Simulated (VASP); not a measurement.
# Ta2O5 (C2/c) in VASP: a series of runs

Runs on Ta2O5. Level: PBEsol. Tasks: single point.

Everything below comes from runs of VASP 6.6.1. Logs are shortened: lines on timing, memory, paths and dates and some standing lists are left out, and cuts for length are marked.

### 1 The cell of the first run

It takes space group C2/c (No. 15, monoclinic). Conventional cell: a = 12.817 Å, b = 4.868 Å, c = 5.526 Å, α = 90.00°, β = 103.71°, γ = 90.00°. Ta (site symmetry 1) has 6 O at 1.84 to 2.14 Å within 2.4 Å. Within 2.5 Å of O (site symmetry 2) lie 2 Ta at 1.91 Å. Within 2.4 Å of O (site symmetry 1) lie 2 Ta at 1.84 to 1.99 Å. Within 2.7 Å of O (site symmetry 1) lie 3 Ta at 1.99 to 2.14 Å and 3 O at 2.63 to 2.68 Å.

### 2 Single point, PBEsol

File INCAR:

```
  ALGO = Normal
  EDIFF = 1E-6
  ENCUT = 520
  GGA = PS
  ISIF = 2
  ISMEAR = 0
  LASPH = T
  LCHARG = T
  LELF = T
  LREAL = F
  LVHAR = T
  LWAVE = F
  NBANDS = 65
  NELM = 60
  PREC = Accurate
  SIGMA = 0.02
```

File KPOINTS:

```
k-points
0
Gamma
  6 6 4
```

File POSCAR:

```
Ta2O5
1.0
    6.4083769799     -2.4342289960      0.0334396026
    6.4083769799      2.4342289960      0.0334396026
   -1.3372861186      0.0000000000      5.3616835382
Ta O
4 10
Direct
    0.8951326980      0.3860080248      0.7674328741
    0.6139919752      0.1048673020      0.7325671259
    0.1048673020      0.6139919752      0.2325671259
    0.3860080248      0.8951326980      0.2674328741
    0.8969763349      0.1030236651      0.7500000000
    0.1030236651      0.8969763349      0.2500000000
    0.3364160452      0.4421329689      0.5225595937
    0.5578670311      0.6635839548     -0.0225595937
    0.6635839548      0.5578670311      0.4774404063
    0.4421329689      0.3364160452      1.0225595937
    0.8656448336      0.7240061302      0.8719488932
    0.2759938698      0.1343551664      0.6280511068
    0.1343551664      0.2759938698      0.1280511068
    0.7240061302      0.8656448336      0.3719488932
```

Potentials or basis: VASP PAW PBE potentials, release 64 (Ta_pv, O).

Command:

```sh
$ cat potpaw_PBE.64/Ta_pv/POTCAR potpaw_PBE.64/O/POTCAR > POTCAR
$ mpirun -np 1 vasp_std > vasp.out
```

OUTCAR:

```text
EDIFF = 1E-6
   ENCUT = 520
   GGA = PS
   ISIF = 2
   ISMEAR = 0
   LASPH = T
   LREAL = F
   NELM = 60
   PREC = Accurate

 ion  position               nearest neighbor table
   1  0.895  0.386  0.767-   9 1.84   5 1.91   8 1.99  12 1.99  11 2.12  13 2.14   3 3.33   2 3.56

   2  0.614  0.105  0.733-  10 1.84   5 1.91   7 1.99  11 1.99  12 2.12  14 2.14   4 3.33   1 3.56

   3  0.105  0.614  0.233-   7 1.84   6 1.91  10 1.99  14 1.99  13 2.12  11 2.14   1 3.33   4 3.56

   4  0.386  0.895  0.267-   8 1.84   6 1.91   9 1.99  13 1.99  14 2.12  12 2.14   2 3.33   3 3.56

   5  0.897  0.103  0.750-   1 1.91   2 1.91
   6  0.103  0.897  0.250-   3 1.91   4 1.91
   7  0.336  0.442  0.523-   3 1.84   2 1.99
   8  0.558  0.664  0.977-   4 1.84   1 1.99
   9  0.664  0.558  0.477-   1 1.84   4 1.99
  10  0.442  0.336  0.023-   2 1.84   3 1.99
  11  0.866  0.724  0.872-   2 1.99   1 2.12   3 2.14
  12  0.276  0.134  0.628-   1 1.99   2 2.12   4 2.14
  13  0.134  0.276  0.128-   4 1.99   3 2.12   1 2.14
  14  0.724  0.866  0.372-   3 1.99   4 2.12   2 2.14

  LATTYP: Found a base centered monoclinic cell.
 ALAT       =    12.8169284501
 B/A-ratio  =     0.3798459210
 C/A-ratio  =     0.4311436594
 COS(beta)  =    -0.2369354460

  Lattice vectors:

 A1 = (   6.4083769799,  -2.4342289960,   0.0334396026)
 A2 = (   6.4083769799,   2.4342289960,   0.0334396026)
 A3 = (  -1.3372861186,   0.0000000000,   5.3616835382)

Analysis of symmetry for initial positions (statically):
=====================================================================
 Subroutine PRICEL returns:
 Original cell was already a primitive cell.

 Routine SETGRP: Setting up the symmetry group for a
 base centered monoclinic supercell.

 Subroutine GETGRP returns: Found  4 space group operations
 (whereof  2 operations were pure point group operations)
 out of a pool of  4 trial point group operations.

The static configuration has the point symmetry S_2 .
 The point group associated with its full space group is C_2h.

Analysis of symmetry for dynamics (positions and initial velocities):
=====================================================================
 Subroutine PRICEL returns:
 Original cell was already a primitive cell.

 Routine SETGRP: Setting up the symmetry group for a
 base centered monoclinic supercell.

[... 143 lines left out ...]
   EFERMI =   0.00;   METHOD = LEGACY
   ISMEAR =     0;   SIGMA  =   0.02  broadening in eV -4-tet -1-fermi 0-gaus
   EFERMI_NEDOS =   21; number of points for ismear=-14 and -15
   IALGO  =     38    algorithm
   IMIX   =      4    mixing-type and parameters
     AMIX     =   0.40;   BMIX     =  1.00
     AMIX_MAG =   1.60;   BMIX_MAG =  1.00
  volume/ion in A,a.u.               =      11.96        80.74
  Fermi-wavevector in a.u.,A,eV,Ry     =   1.396639  2.639265 26.539524  1.950600
  Thomas-Fermi vector in A             =   2.519973
   LORBIT       =      0    0 simple, 1 ext, 2 COOP (PROOUT), +10 PAW based schemes
   GGA     = PS    functional components
   LHFCALC =     F    Hartree Fock is set to
   AEXX    =    0.0000 exact exchange contribution
   IVDW    =     0    specifies the selected vdW correction
   LEPSILON=     F    determine dielectric tensor
   LRPA    =     F    only Hartree local field effects (RPA)
 non-spin polarized calculation
 Gauss-broadening in eV      SIGMA  =   0.02
  energy-cutoff  :      520.00
  volume of cell :      167.50
 maximum number of plane-waves:      4525
 NGX is ok and might be reduce to    54
   NGX = 25   NGY = 25   NGZ = 21

 number of electron     104.0000007 magnetization

 Free energy of the ion-electron system (eV)
  ---------------------------------------------------
  ext. energy  EPLUGINS =         0.00000000
  ---------------------------------------------------
  free energy    TOTEN  =      -142.36690398 eV

  energy without entropy =     -142.36690398  energy(sigma->0) =     -142.36690398

 E-fermi :   1.8896     XC(G=0): -11.2277

 val. band max:        1.6806572858   @ k =   0.0000   0.0000   0.0000
 cond. band min:       4.8244690278   @ k =  -0.3333   0.1667   0.0000
 fundamental gap:      3.1438117420
 Fermi energy:         1.8896401065

 k-point     1 :       0.0000    0.0000    0.0000
  band No.  band energies     occupation
      1     -32.4151      2.00000
      2     -32.4127      2.00000
      3     -32.3588      2.00000
      4     -32.3426      2.00000
      5     -32.3001      2.00000
      6     -32.2829      2.00000
[... 1597 lines left out ...]
     63       7.7467      0.00000
     64       7.8663      0.00000

 [... further k-points ...]

 [bands above 64 left out]

------------------------ aborting loop because EDIFF is reached ----------------------------------------

  FORCE on cell =-STRESS in cart. coord.  units (eV):
  Direction    XX          YY          ZZ          XY          YZ          ZX
  --------------------------------------------------------------------------------------
  -------------------------------------------------------------------------------------
  Total        1.0166176      1.0343650      1.2614041      0.0000000      0.0000000     -0.0441610
  in kB        9.7243975      9.8941594     12.0658886      0.0000000      0.0000000     -0.4224199
  external PRESSURE =      10.5614818 kB  Pullay stress =       0.0000000 kB

 VOLUME and BASIS-vectors are now :
 -----------------------------------------------------------------------------
  energy-cutoff  :      520.00
  volume of cell :      167.50
      direct lattice vectors                 reciprocal lattice vectors
     6.408376980 -2.434228996  0.033439603     0.077921463 -0.205403847  0.019434808
     6.408376980  2.434228996  0.033439603     0.077921463  0.205403847  0.019434808
    -1.337286119  0.000000000  5.361683538    -0.000971957  0.000000000  0.186266162

 POSITION                                       TOTAL-FORCE (eV/Angst)
 -----------------------------------------------------------------------------------
      7.18376     -1.23933      4.15757         0.069208     -0.066416      0.118404
      3.62707     -1.23933      3.95183        -0.069208     -0.066416     -0.118404
      4.29571      1.23933      1.27099        -0.069208      0.066416     -0.118404
      7.85240      1.23933      1.47673         0.069208      0.066416      0.118404
      5.40541     -1.93266      4.05470         0.000000     -0.069309     -0.000000
      6.07406      1.93266      1.37386         0.000000      0.069309     -0.000000
      4.29042      0.25734      2.82783         0.020496     -0.051148      0.112558
      6.52040      0.25734      5.28157        -0.020496     -0.051148     -0.112558
      7.18904     -0.25734      2.60073        -0.020496      0.051148     -0.112558
      4.95907     -0.25734      0.14699         0.020496      0.051148      0.112558
      9.02104     -0.34478      4.72827        -0.013995     -0.029754      0.009710
      1.78979     -0.34478      3.38113         0.013995     -0.029754     -0.009710
      2.45843      0.34478      0.70029         0.013995      0.029754     -0.009710
      9.68968      0.34478      2.04743        -0.013995      0.029754      0.009710
 -----------------------------------------------------------------------------------
    total drift:                                0.000000     -0.000000     -0.000000

  FREE ENERGIE OF THE ION-ELECTRON SYSTEM (eV)
  ---------------------------------------------------
  free  energy   TOTEN  =      -142.3669039836 eV

  energy  without entropy=     -142.3669039836  energy(sigma->0) =     -142.36690398
```

OSZICAR:

```text
N       E                     dE             d eps       ncg     rms          rms(c)
DAV:   1     0.985011867554E+03    0.98501E+03   -0.59065E+04  6166   0.163E+03
DAV:   2    -0.878541998396E+02   -0.10729E+04   -0.10402E+04  7339   0.460E+02
DAV:   3    -0.167244457548E+03   -0.79390E+02   -0.78830E+02  6936   0.127E+02
DAV:   4    -0.168685693398E+03   -0.14412E+01   -0.14370E+01  7564   0.183E+01
DAV:   5    -0.168708505468E+03   -0.22812E-01   -0.22791E-01  7211   0.218E+00    0.696E+01
DAV:   6    -0.143324322403E+03    0.25384E+02   -0.12957E+02  6765   0.521E+01    0.269E+01
DAV:   7    -0.142617723588E+03    0.70660E+00   -0.78686E+00  6882   0.126E+01    0.170E+01
DAV:   8    -0.142387477130E+03    0.23025E+00   -0.10758E+00  7266   0.589E+00    0.231E+00
DAV:   9    -0.142367884318E+03    0.19593E-01   -0.86318E-02  7694   0.167E+00    0.401E-01
DAV:  10    -0.142366936728E+03    0.94759E-03   -0.90542E-03  7130   0.471E-01    0.224E-01
DAV:  11    -0.142366874873E+03    0.61855E-04   -0.20891E-03  7513   0.247E-01    0.707E-02
DAV:  12    -0.142366890210E+03   -0.15337E-04   -0.31543E-04  8155   0.113E-01    0.248E-02
DAV:  13    -0.142366899908E+03   -0.96980E-05   -0.63090E-05  6907   0.403E-02    0.144E-02
DAV:  14    -0.142366903721E+03   -0.38134E-05   -0.11659E-05  6930   0.149E-02    0.269E-03
DAV:  15    -0.142366903984E+03   -0.26258E-06   -0.40905E-07  3627   0.335E-03
   1 F= -.14236690E+03 E0= -.14236690E+03  d E =-.299120E-51
```

stdout:

```text
POSCAR found type information on POSCAR TaO
 POSCAR found :  2 types and      14 ions
 scaLAPACK will be used
 -----------------------------------------------------------------------------
|                                                                             |
|                                                                             |
|     You enforced a specific xc type in the INCAR file but a different       |
|     I HOPE YOU KNOW WHAT YOU ARE DOING!                                     |
|                                                                             |
 -----------------------------------------------------------------------------

 LDA part: xc-table for (Slater+PW92), standard interpolation
 POSCAR, INCAR and KPOINTS ok, starting setup
 FFT: planning ... GRIDC
 FFT: planning ... GRID_SOFT
 FFT: planning ... GRID
 WAVECAR not read
 entering main loop
```

It took 16 min on 1 thread of Intel Xeon 8481C, shared host; peak memory 0.57 GiB.

What came out:

```
Free energy            : -142.3669 eV
Pressure               : 1.1 GPa
Largest force          : 0.152 eV/Å
Band gap on the k mesh : 3.14 eV (least direct gap 3.32 eV)
```

Forces on the atoms (eV/Å):
```
Ta   0.069 -0.066  0.118
Ta  -0.069 -0.066 -0.118
Ta  -0.069  0.066 -0.118
Ta   0.069  0.066  0.118
O    0.000 -0.069  0.000
O    0.000  0.069  0.000
O    0.020 -0.051  0.113
O   -0.020 -0.051 -0.113
O   -0.020  0.051 -0.113
O    0.020  0.051  0.113
O   -0.014 -0.030  0.010
O    0.014 -0.030 -0.010
O    0.014  0.030 -0.010
O   -0.014  0.030  0.010
```

Caveat: the PAW data sets were made with another functional, which shifts forces and pressure a little; spin-orbit coupling is left out, which moves the levels of the heavy elements.

### 3 Single point, PBEsol (10.89 Å³/atom)

This run uses another cell than the first one, of 10.89 Å³/atom.

File INCAR:

```
SYSTEM = Ta2O5
  ALGO = Normal
  EDIFF = 1E-6
  ENCUT = 520
  GGA = PS
  ISIF = 2
  ISMEAR = 0
  LASPH = .True.
  LCHARG = .False.
  LREAL = .False.
  LWAVE = .False.
  NBANDS = 65
  NELM = 100
  PREC = Accurate
  SIGMA = 0.02
```

File KPOINTS:

```
k-points
0
Gamma
  6 6 4
  0 0 0
```

File POSCAR:

```
Ta2O5
1.0
    6.2833522413     -2.3677913095     -0.1565066501
    6.2833522413      2.3677913095     -0.1565066501
   -1.4690858693      0.0000000000      5.1590935419
Ta O
4 10
Direct
    0.8955114101      0.3774686293      0.2469724291
    0.6225313707      0.1044885899      0.2530275709
    0.1044885899      0.6225313707      0.7530275709
    0.3774686293      0.8955114101      0.7469724291
    0.9295967167      0.0704032833      0.2500000000
    0.0704032833      0.9295967167      0.7500000000
    0.3320918219      0.4621900671      1.0622139017
    0.5378099329      0.6679081781      0.4377860983
    0.6679081781      0.5378099329     -0.0622139017
    0.4621900671      0.3320918219      0.5622139017
    0.8744527358      0.7119593859      0.3711856380
    0.2880406141      0.1255472642      0.1288143620
    0.1255472642      0.2880406141      0.6288143620
    0.7119593859      0.8744527358      0.8711856380
```

Potentials or basis: VASP PAW PBE potentials, release 64 (Ta_pv, O).

Command:

```sh
$ cat potpaw_PBE.64/Ta_pv/POTCAR potpaw_PBE.64/O/POTCAR > POTCAR
$ mpirun -np 1 vasp_std > vasp.out
```

It took 12 min on 1 thread of Intel Xeon (Emerald Rapids), shared host; peak memory 0.51 GiB.

Results (log left out):

```yaml
Free_energy: -141.7289 eV
Pressure: 14.6 GPa
Largest_force: 0.139 eV/Å
Band_gap_on_the_k_mesh: 3.40 eV (least direct gap 3.50 eV)
```

Forces on the atoms (eV/Å):
```
Ta   0.069 -0.058  0.106
Ta  -0.069 -0.058 -0.106
Ta  -0.069  0.058 -0.106
Ta   0.069  0.058  0.106
O    0.000 -0.097  0.000
O    0.000  0.097  0.000
O    0.021 -0.037  0.120
O   -0.021 -0.037 -0.120
O   -0.021  0.037 -0.120
O    0.021  0.037  0.120
O   -0.014 -0.034  0.011
O    0.014 -0.034 -0.011
O    0.014  0.034 -0.011
O   -0.014  0.034  0.011
```

Stress tensor (GPa, compression positive):
```
14.44  0.00 -0.15
 0.00 14.52  0.00
-0.15  0.00 14.71
```

Levels at points of the mesh, in eV from the valence-band top:
```tsv
k point	band 48	band 49	band 50	band 51	band 52	band 53	band 54	band 55	band 56	band 57
(0.00, 0.00, 0.00)	-0.60	-0.40	-0.33	-0.28	0.00	3.75	4.08	4.22	4.55	4.62
(0.50, 0.00, 0.00)	-0.66	-0.41	-0.38	-0.15	-0.12	3.40	3.94	4.06	4.24	4.72
(0.50, 0.50, 0.00)	-0.46	-0.30	-0.29	-0.09	-0.06	3.72	3.73	3.78	4.29	4.57
(0.00, 0.00, 0.50)	-0.92	-0.38	-0.38	-0.32	-0.32	4.13	4.13	4.52	4.52	5.11
(0.50, 0.00, 0.50)	-1.01	-0.80	-0.59	-0.48	-0.43	3.57	4.05	4.30	4.44	4.74
(0.50, 0.50, 0.50)	-0.82	-0.34	-0.34	-0.14	-0.14	3.66	3.66	4.80	4.80	5.03
```

Caveat: the cell stands under pressure; the PAW data sets were made with another functional, which shifts forces and pressure a little; spin-orbit coupling is left out, which moves the levels of the heavy elements. A k mesh can miss the band edges.
